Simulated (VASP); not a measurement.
# MgAu (Pm-3m) in VASP: single point with r2SCAN

Aim: the single point of MgAu with r2SCAN.

Everything below comes from runs of VASP 6.6.1. Logs are shortened: lines on timing, memory, paths and dates and some standing lists are left out, and cuts for length are marked.

## Step 1: The cell of the first run

The structure is cubic, space group Pm-3m (No. 221). Conventional cell: a = 3.259 Å, b = 3.259 Å, c = 3.259 Å, α = 90.00°, β = 90.00°, γ = 90.00°. Mg (site symmetry m-3m) has 8 Au at 2.82 Å and 6 Mg at 3.26 Å within 3.7 Å. Au (site symmetry m-3m) has 8 Mg at 2.82 Å and 6 Au at 3.26 Å within 3.7 Å.

## Step 2: Single point, r2SCAN

Contents of POSCAR:

```
MgAu
1.0
    3.2590000000      0.0000000000      0.0000000000
    0.0000000000      3.2590000000      0.0000000000
    0.0000000000      0.0000000000      3.2590000000
Mg Au
1 1
Direct
    0.5000000000      0.5000000000      0.5000000000
    0.0000000000      0.0000000000      0.0000000000
```

Contents of INCAR.step1:

```
  PREC = Accurate
  ENCUT = 520
  ISMEAR = 0
  SIGMA = 0.15
  LREAL = False
  LASPH = True
  NELM = 80
  NBANDS = 14
  GGA = PE
  ALGO = Normal
  EDIFF = 1E-4
  LWAVE = True
  LCHARG = False
```

Contents of INCAR.step2:

```
  PREC = Accurate
  ENCUT = 520
  EDIFF = 1E-6
  ISMEAR = 0
  SIGMA = 0.15
  LREAL = False
  LASPH = True
  NELM = 80
  ALGO = Normal
  ISIF = 2
  LWAVE = False
  LCHARG = True
  METAGGA = R2SCAN
  LMIXTAU = True
  LELF = True
  LVHAR = True
  NBANDS = 14
  ISTART = 1
```

Contents of KPOINTS:

```
regular mesh
0
Gamma
  14 14 14
```

Potentials or basis: VASP PAW PBE potentials, release 64 (Mg, Au).

Started as:

```
$ cat potpaw_PBE.64/Mg/POTCAR potpaw_PBE.64/Au/POTCAR > POTCAR
$ cp INCAR.step1 INCAR
$ mpirun -np 1 vasp_std > vasp.out
$ cp INCAR.step2 INCAR
$ mpirun -np 1 vasp_std > vasp.out
```

OUTCAR:

```text
PREC = Accurate
   ENCUT = 520
   EDIFF = 1E-6
   ISMEAR = 0
   LREAL = False
   LASPH = True
   NELM = 80
   ISIF = 2
   METAGGA = R2SCAN
   ISTART = 1

 ion  position               nearest neighbor table
   1  0.500  0.500  0.500-   2 2.82   2 2.82   2 2.82   2 2.82   2 2.82   2 2.82   2 2.82   2 2.82

   2  0.000  0.000  0.000-   1 2.82   1 2.82   1 2.82   1 2.82   1 2.82   1 2.82   1 2.82   1 2.82

  LATTYP: Found a simple cubic cell.
 ALAT       =     3.2590000000

  Lattice vectors:

 A1 = (   3.2590000000,   0.0000000000,   0.0000000000)
 A2 = (   0.0000000000,   3.2590000000,   0.0000000000)
 A3 = (   0.0000000000,   0.0000000000,   3.2590000000)

Analysis of symmetry for initial positions (statically):
=====================================================================
 Subroutine PRICEL returns:
 Original cell was already a primitive cell.

 Routine SETGRP: Setting up the symmetry group for a
 simple cubic supercell.

 Subroutine GETGRP returns: Found 48 space group operations
 (whereof 48 operations were pure point group operations)
 out of a pool of 48 trial point group operations.

The static configuration has the point symmetry O_h .

Analysis of symmetry for dynamics (positions and initial velocities):
=====================================================================
 Subroutine PRICEL returns:
 Original cell was already a primitive cell.

 Routine SETGRP: Setting up the symmetry group for a
 simple cubic supercell.

 Subroutine GETGRP returns: Found 48 space group operations
 (whereof 48 operations were pure point group operations)
 out of a pool of 48 trial point group operations.

The dynamic configuration has the point symmetry O_h .

 Subroutine INISYM returns: Found 48 space group operations
 (whereof 48 operations are pure point group operations),
 and found     1 'primitive' translations

----------------------------------------------------------------------------------------

                                     Primitive cell

  volume of cell :      34.6141

  direct lattice vectors                    reciprocal lattice vectors
     3.259000000  0.000000000  0.000000000     0.306842590  0.000000000  0.000000000
     0.000000000  3.259000000  0.000000000     0.000000000  0.306842590  0.000000000
     0.000000000  0.000000000  3.259000000     0.000000000  0.000000000  0.306842590

  length of vectors
     3.259000000  3.259000000  3.259000000     0.306842590  0.306842590  0.306842590
[... 90 lines left out ...]
   TEBEG  =    0.0;   TEEND  =   0.0 temperature during run
   PSTRESS=    0.0 pullay stress
   NELECT =      13.0000    total number of electrons
   NUPDOWN=      -1.0000    fix difference up-down
   EMIN   =  10.00;   EMAX   =-10.00  energy-range for DOS
   EFERMI =   0.00;   METHOD = LEGACY
   ISMEAR =     0;   SIGMA  =   0.15  broadening in eV -4-tet -1-fermi 0-gaus
   EFERMI_NEDOS =   21; number of points for ismear=-14 and -15
   IALGO  =     38    algorithm
   IMIX   =      4    mixing-type and parameters
     AMIX     =   0.40;   BMIX     =  1.00
     AMIX_MAG =   1.60;   BMIX_MAG =  1.00
  volume/ion in A,a.u.               =      17.31       116.79
  Fermi-wavevector in a.u.,A,eV,Ry     =   1.181150  2.232049 18.981685  1.395114
  Thomas-Fermi vector in A             =   2.317429
   LORBIT       =      0    0 simple, 1 ext, 2 COOP (PROOUT), +10 PAW based schemes
   METAGGA = R2SCAN    functional components
   LHFCALC =     F    Hartree Fock is set to
   AEXX    =    0.0000 exact exchange contribution
   IVDW    =     0    specifies the selected vdW correction
   LEPSILON=     F    determine dielectric tensor
   LRPA    =     F    only Hartree local field effects (RPA)
 non-spin polarized calculation
 Gauss-broadening in eV      SIGMA  =   0.15
  energy-cutoff  :      520.00
  volume of cell :       34.61
 maximum number of plane-waves:       952
   NGX = 13   NGY = 13   NGZ = 13

 number of electron      12.9999996 magnetization

 Free energy of the ion-electron system (eV)
  ---------------------------------------------------
  ext. energy  EPLUGINS =         0.00000000
  ---------------------------------------------------
  free energy    TOTEN  =       -55.99685689 eV

  energy without entropy =      -55.99079528  energy(sigma->0) =      -55.99382609

 E-fermi :   6.8018     XC(G=0): -11.8407

 val. band max:        6.7952431453   @ k =   0.3571   0.3571   0.0000
 cond. band min:       6.8288687633   @ k =   0.3571   0.2857   0.0000
 fundamental gap:      0.0336256180
 Fermi energy:         6.8017704697

 k-point     1 :       0.0000    0.0000    0.0000
  band No.  band energies     occupation
      1      -2.8026      2.00000
      2       0.6597      2.00000
      3       0.6597      2.00000
      4       2.5089      2.00000
      5       2.5089      2.00000
      6       2.5089      2.00000
      7      12.5681      0.00000
      8      12.5681      0.00000
      9      12.5681      0.00000
     10      16.1970      0.00000
     11      16.1970      0.00000
     12      17.9949      0.00000
     13      25.1976      0.00000
     14      25.1976      0.00000
[... 377 lines left out ...]
      1      -0.3821      2.00000
      2       0.9578      2.00000
      3       1.4233      2.00000
      4       1.9424      2.00000
      5       2.2737      2.00000
      6       2.2859      2.00000
      7       6.4685      1.99832
      8      10.8026      0.00000
      9      14.6727      0.00000
     10      16.0493      0.00000
     11      18.4008      0.00000
     12      20.7034      0.00000
     13      21.1378      0.00000
     14      23.0403      0.00000

 [... further k-points ...]

------------------------ aborting loop because EDIFF is reached ----------------------------------------

  FORCE on cell =-STRESS in cart. coord.  units (eV):
  Direction    XX          YY          ZZ          XY          YZ          ZX
  --------------------------------------------------------------------------------------
  -------------------------------------------------------------------------------------
  Total        0.1366099      0.1366099      0.1366099     -0.0000000     -0.0000000      0.0000000
  in kB        6.3232410      6.3232410      6.3232410     -0.0000000     -0.0000000      0.0000000
  external PRESSURE =       6.3232410 kB  Pullay stress =       0.0000000 kB

 VOLUME and BASIS-vectors are now :
 -----------------------------------------------------------------------------
  energy-cutoff  :      520.00
  volume of cell :       34.61
      direct lattice vectors                 reciprocal lattice vectors
     3.259000000  0.000000000  0.000000000     0.306842590  0.000000000  0.000000000
     0.000000000  3.259000000  0.000000000     0.000000000  0.306842590  0.000000000
     0.000000000  0.000000000  3.259000000     0.000000000  0.000000000  0.306842590

 POSITION                                       TOTAL-FORCE (eV/Angst)
 -----------------------------------------------------------------------------------
      1.62950      1.62950      1.62950         0.000000      0.000000      0.000000
      0.00000      0.00000      0.00000         0.000000      0.000000      0.000000
 -----------------------------------------------------------------------------------
    total drift:                                0.000000      0.000000      0.000000

  FREE ENERGIE OF THE ION-ELECTRON SYSTEM (eV)
  ---------------------------------------------------
  free  energy   TOTEN  =       -55.9968568944 eV

  energy  without entropy=      -55.9907952808  energy(sigma->0) =      -55.99382609
```

OUTCAR.step1:

```text
PREC = Accurate
   ENCUT = 520
   ISMEAR = 0
   LREAL = False
   LASPH = True
[... 630 lines left out ...]
      1.62950      1.62950      1.62950         0.000000      0.000000      0.000000
      0.00000      0.00000      0.00000         0.000000      0.000000      0.000000
 -----------------------------------------------------------------------------------
    total drift:                                0.000000      0.000000      0.000000

  FREE ENERGIE OF THE ION-ELECTRON SYSTEM (eV)
  ---------------------------------------------------
  free  energy   TOTEN  =        -5.9484805260 eV

  energy  without entropy=       -5.9422220028  energy(sigma->0) =       -5.94535126
```

It took 66 s on 1 thread of Intel Xeon Platinum 8375C at 2.90GHz (Ice Lake), shared host; peak memory 0.2 GiB.

What came out:

```yaml
Free_energy: -55.9969 eV
Pressure: 0.6 GPa
Band_gap_on_the_k_mesh: zero (an odd number of electrons rules out a gap without spin polarisation)
```

Caveat: the PAW data sets were made with another functional, which shifts forces and pressure a little; spin-orbit coupling is left out, which moves the levels of the heavy elements.

The gap in the log of VASP goes by the Fermi energy; the results here count the filled bands.